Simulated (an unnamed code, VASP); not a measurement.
# Cross-check of WS2 (Tungstenite) between VASP and the unnamed code, part 3 of 3

Aim: how closely do two programs agree when they are given the same cell, functional and k mesh? The cell is taken from a series of VASP runs on this material, whose earlier steps may have relaxed, scaled or displaced it; both programs get it as it stands.

VASP 6.6.1 and the unnamed code.

So far: Set-up; the unnamed code: zone-centre phonons, PBEsol; VASP: zone-centre phonons, PBEsol.

## 3. VASP: zone-centre phonons, PBEsol (continued)

Level of this step: PBEsol, no spin polarisation; plane waves and PAW (W, S) (VASP).

Numbers of over 12 decimals in the logs are rounded to 6 here.

OUTCAR, selected parts (step 3):

```text
ion  position               nearest neighbor table
   1  0.999  0.999  0.999-   3 2.40   3 2.40   3 2.40   2 2.40   2 2.40   2 2.40
   2  0.584  0.584  0.584-   1 2.40   1 2.40   1 2.40
   3  0.748  0.748  0.748-   1 2.40   1 2.40   1 2.40

  LATTYP: Found a trigonal (rhomboedric) cell.
 ALAT       =     6.6091970633
 COS(alpha) =     0.8868844740

 Subroutine GETGRP returns: Found  6 space group operations
 (whereof  6 operations were pure point group operations)

The static configuration has the point symmetry C_3v.

 Found    189 irreducible k-points:

   k-points           NKPTS =    189   k-points in BZ     NKDIM =    189   number of bands    NBANDS=     15

   dimension x,y,z NGX =    48 NGY =   48 NGZ =   48
   dimension x,y,z NGXF=    96 NGYF=   96 NGZF=   96

   ENCUT  =  450.0 eV  33.07 Ry    5.75 a.u.  11.43 11.43 11.43*2*pi/ulx,y,z

   NELECT =      18.0000    total number of electrons

 k-points in reciprocal lattice and weights: Automatic mesh
   0.00000000  0.00000000  0.00000000       0.001
   0.08333333 -0.00000000  0.00000000       0.003
   0.16666667 -0.00000000 -0.00000000       0.003
   0.25000000 -0.00000000 -0.00000000       0.003
   0.33333333  0.00000000  0.00000000       0.003
   0.41666667  0.00000000  0.00000000       0.003
   0.50000000 -0.00000000 -0.00000000       0.002
   0.08333333  0.08333333  0.00000000       0.003
   0.16666667  0.08333333 -0.00000000       0.007
[...]
-0.41666667  0.50000000  0.41666667       0.003
   0.50000000  0.50000000  0.50000000       0.001

 average (electrostatic) potential at core
       1 -39.8773       2 -86.0431       3 -86.0404

  Total       -0.0010552     -0.0010552     -0.0000123      0.0000000     -0.0000000     -0.0000000
  in kB       -0.0310845     -0.0310845     -0.0003638      0.0000000     -0.0000000     -0.0000000
  external PRESSURE =      -0.0208442 kB  Pullay stress =       0.0000000 kB

  energy-cutoff  :      450.00
  volume of cell :       54.39
      direct lattice vectors                 reciprocal lattice vectors
     1.571791056  0.907473989  6.355112089     0.318108440  0.183659993  0.052451212
    -1.571791056  0.907473989  6.355112089    -0.318108440  0.183659993  0.052451212
     0.000000000 -1.814947978  6.355112089     0.000000000 -0.367319986  0.052451212

 POSITION                                       TOTAL-FORCE (eV/Angst)
 -----------------------------------------------------------------------------------
      0.00000      0.00000     19.05255         0.000000     -0.000000     -0.000287
      0.00000      0.00000     11.13008         0.000000      0.000000      0.000860
      0.00000      0.00000     14.26439         0.000000     -0.000000     -0.000573
 -----------------------------------------------------------------------------------
    total drift:                                0.000000      0.000000     -0.000080

 MACROSCOPIC STATIC DIELECTRIC TENSOR (including local field effects in DFT)
 ------------------------------------------------------
          13.283514     0.000000     0.000000
           0.000000    13.283514     0.000000
           0.000000     0.000000     5.576803
 ------------------------------------------------------

 PIEZOELECTRIC TENSOR (including local field effects)  for field in x, y, z        (C/m^2)
          XX          YY          ZZ          XY          YZ          ZX
  --------------------------------------------------------------------------------
  x     0.00000     0.00000     0.00000    -0.32688     0.00000    -0.01435
  y    -0.32688     0.32688    -0.00000     0.00000    -0.01435     0.00000
  z     0.00485     0.00485    -0.04567     0.00000    -0.00000     0.00000

 BORN EFFECTIVE CHARGES (including local field effects) (in |e|, cummulative output)
 ---------------------------------------------------------------------------------
 ion    1
    1    -0.65858     0.00000     0.00000
    2     0.00000    -0.65858    -0.00000
    3     0.00000    -0.00000    -0.41859
 ion    2
    1     0.32551     0.00000    -0.00000
    2     0.00000     0.32551     0.00000
    3     0.00000     0.00000     0.18633
 ion    3
    1     0.33307     0.00000     0.00000
    2     0.00000     0.33307     0.00000
    3     0.00000     0.00000     0.23227

 Eigenvectors and eigenvalues of the dynamical matrix
 ----------------------------------------------------

   1 f  =   13.139427 THz    82.557454 2PiTHz  438.284107 cm-1    54.340279 meV
             X         Y         Z           dx          dy          dz
      0.000000  0.000000 19.052548    -0.000000   -0.000000   -0.508322
      0.000000  0.000000 11.130078     0.000000    0.000000    0.587458
      0.000000  0.000000 14.264392     0.000000    0.000000    0.629684

   2 f  =   12.631995 THz    79.369165 2PiTHz  421.357994 cm-1    52.241710 meV
             X         Y         Z           dx          dy          dz
      0.000000  0.000000 19.052548    -0.000000   -0.000000   -0.015120
      0.000000  0.000000 11.130078     0.000000    0.000000    0.724997
      0.000000  0.000000 14.264392     0.000000   -0.000000   -0.688586

   3 f  =   10.712181 THz    67.306619 2PiTHz  357.319898 cm-1    44.302001 meV
             X         Y         Z           dx          dy          dz
      0.000000  0.000000 19.052548     0.000000    0.508552   -0.000000
      0.000000  0.000000 11.130078    -0.000000   -0.608968    0.000000
      0.000000  0.000000 14.264392    -0.000000   -0.608715    0.000000

   4 f  =   10.712181 THz    67.306619 2PiTHz  357.319898 cm-1    44.302001 meV
             X         Y         Z           dx          dy          dz
      0.000000  0.000000 19.052548     0.508552   -0.000000   -0.000000
      0.000000  0.000000 11.130078    -0.608968    0.000000    0.000000
      0.000000  0.000000 14.264392    -0.608715    0.000000   -0.000000

   5 f  =    8.949565 THz    56.231777 2PiTHz  298.525367 cm-1    37.012412 meV
             X         Y         Z           dx          dy          dz
      0.000000  0.000000 19.052548     0.000000    0.000088    0.000000
      0.000000  0.000000 11.130078     0.000001    0.706997   -0.000000
      0.000000  0.000000 14.264392    -0.000001   -0.707217    0.000000

   6 f  =    8.949565 THz    56.231777 2PiTHz  298.525367 cm-1    37.012412 meV
             X         Y         Z           dx          dy          dz
      0.000000  0.000000 19.052548     0.000088   -0.000000   -0.000000
      0.000000  0.000000 11.130078     0.706997   -0.000001   -0.000000
      0.000000  0.000000 14.264392    -0.707217    0.000001   -0.000000

   7 f/i=    0.000119 THz     0.000745 2PiTHz    0.003954 cm-1     0.000490 meV
             X         Y         Z           dx          dy          dz
      0.000000  0.000000 19.052548    -0.639157   -0.576934   -0.000000
      0.000000  0.000000 11.130078    -0.266939   -0.240952   -0.000000
      0.000000  0.000000 14.264392    -0.266935   -0.240949   -0.000000

   8 f/i=    0.000119 THz     0.000745 2PiTHz    0.003954 cm-1     0.000490 meV
             X         Y         Z           dx          dy          dz
      0.000000  0.000000 19.052548    -0.576934    0.639157    0.000000
      0.000000  0.000000 11.130078    -0.240952    0.266939    0.000000
      0.000000  0.000000 14.264392    -0.240949    0.266935    0.000000

   9 f/i=    0.000946 THz     0.005944 2PiTHz    0.031557 cm-1     0.003913 meV
             X         Y         Z           dx          dy          dz
      0.000000  0.000000 19.052548    -0.000000   -0.000000    0.861034
      0.000000  0.000000 11.130078    -0.000000   -0.000000    0.359544
      0.000000  0.000000 14.264392    -0.000000   -0.000000    0.359650

 MACROSCOPIC STATIC DIELECTRIC TENSOR IONIC CONTRIBUTION
 ------------------------------------------------------
           0.064650    -0.000000    -0.000000
          -0.000000     0.064650     0.000000
          -0.000000     0.000000     0.017518
 ------------------------------------------------------

 ELASTIC MODULI CONTR FROM IONIC RELAXATION (kBar)
 Direction    XX          YY          ZZ          XY          YZ          ZX
 --------------------------------------------------------------------------------
 XX        -491.0570   -343.2274  -1102.1173     -0.0000      7.3718      0.0000
 YY        -343.2274   -491.0570  -1102.1173     -0.0000     -7.3718     -0.0000
 ZZ       -1102.1173  -1102.1173  -2911.8670     -0.0000     -0.0000     -0.0000
 XY          -0.0000     -0.0000     -0.0000    -73.9148      0.0000      5.4980
 YZ           7.3718     -7.3718     -0.0000      0.0000  -1459.3107     -0.0000
 ZX           0.0000     -0.0000     -0.0000      5.4980     -0.0000  -1414.6179
 --------------------------------------------------------------------------------

 PIEZOELECTRIC TENSOR IONIC CONTR  for field in x, y, z        (C/m^2)
          XX          YY          ZZ          XY          YZ          ZX
  --------------------------------------------------------------------------------
  x    -0.00000    -0.00000    -0.00000    -0.06501     0.00000    -0.00423
  y    -0.06501     0.06501    -0.00000     0.00000    -0.00273     0.00000
  z    -0.00767    -0.00767    -0.02030     0.00000    -0.00000     0.00000
```

This run has no spin polarisation, so a moment on W, if there is one, isn't seen. The dielectric response converges more slowly with the mesh than energies do, so tensor and charges may still move on a finer one. The data set W keeps the semicore shell frozen, which is cheaper and a little less accurate.

## 4. Differences

Known differences besides the potentials themselves: the data sets hold 26 valence electrons in the unnamed code (default PAW (the set named soft_2) files) and 18 in VASP; the cutoff is 420 eV in the unnamed code and 450 eV in VASP; the unnamed code makes its cores anew for this functional, VASP keeps those of its PBE data sets. Total energies have different zeros and are not compared.

The two programs side by side:

| quantity | unnamed code | VASP | difference |
| --- | --- | --- | --- |
| ε∞ xx | 13.41 | 13.28 | +0.92 % |
| ε∞ yy | 13.41 | 13.28 | +0.92 % |
| ε∞ zz | 5.56 | 5.58 | -0.25 % |
| Born charge of W1 (mean of the diagonal) (e) | -0.57 | -0.58 | 0.00 |
| Born charge of S2 (mean of the diagonal) (e) | 0.28 | 0.28 | 0.00 |
| optical mode 1 to 2 (cm⁻¹) | 296.5 | 298.5 | -0.67 % |
| optical mode 3 to 4 (cm⁻¹) | 355.1 | 357.3 | -0.62 % |
| optical mode 5 (cm⁻¹) | 417.1 | 421.4 | -1.02 % |
| optical mode 6 (cm⁻¹) | 436.0 | 438.3 | -0.52 % |

Modes are paired by rising frequency and degeneracy, not by their patterns, so a pair may still set unlike modes beside each other.

## 5. Results

| Item | Value |
| --- | --- |
| r.m.s. difference of the optical zone-centre modes, each program's sorted by frequency (zone-centre phonons, PBEsol) | 2.6 cm⁻¹ |
| difference in optical mode 5 (zone-centre phonons, PBEsol) | -1.0 % |

In words: The r.m.s. difference of the optical zone-centre modes, each program's sorted by frequency is 2.6 cm⁻¹ (zone-centre phonons, PBEsol). Among the rows given in per cent, the largest difference of the zone-centre phonons, PBEsol pair is in optical mode 5, -1.0 %. 1 further run of this series is not shown here. Such differences can come from data sets, numerical settings and the points named under the comparisons, not from the functional's error against experiment.

Measured cost of the runs behind these results (PBEsol, WS2, 3 atoms, k-mesh 12×12×12), on shared hosts:

| program | run | cutoff | hardware | wall time |
| --- | --- | --- | --- | --- |
| VASP | DFPT phonons and dielectric response | 450 eV | 4 MPI ranks of Intel Xeon 6975P-C (Granite Rapids) | not given |
| unnamed code | DFPT phonons | 420 eV | 4 threads of Arm Neoverse V1 | 3.9 min |

[Lines on the potential files, build, host, timing and source positions are cut from VASP's logs without a mark.]

[Logs are printed without paths, hosts, clocks, repeated set-up lines and the standing remarks that a program may print on its own settings, such as how far it seeks lower states.]

[Hosts, paths, dates, database ids (printed as entryN), source tags and the programs' standing remarks are cut or masked in the printed files.]
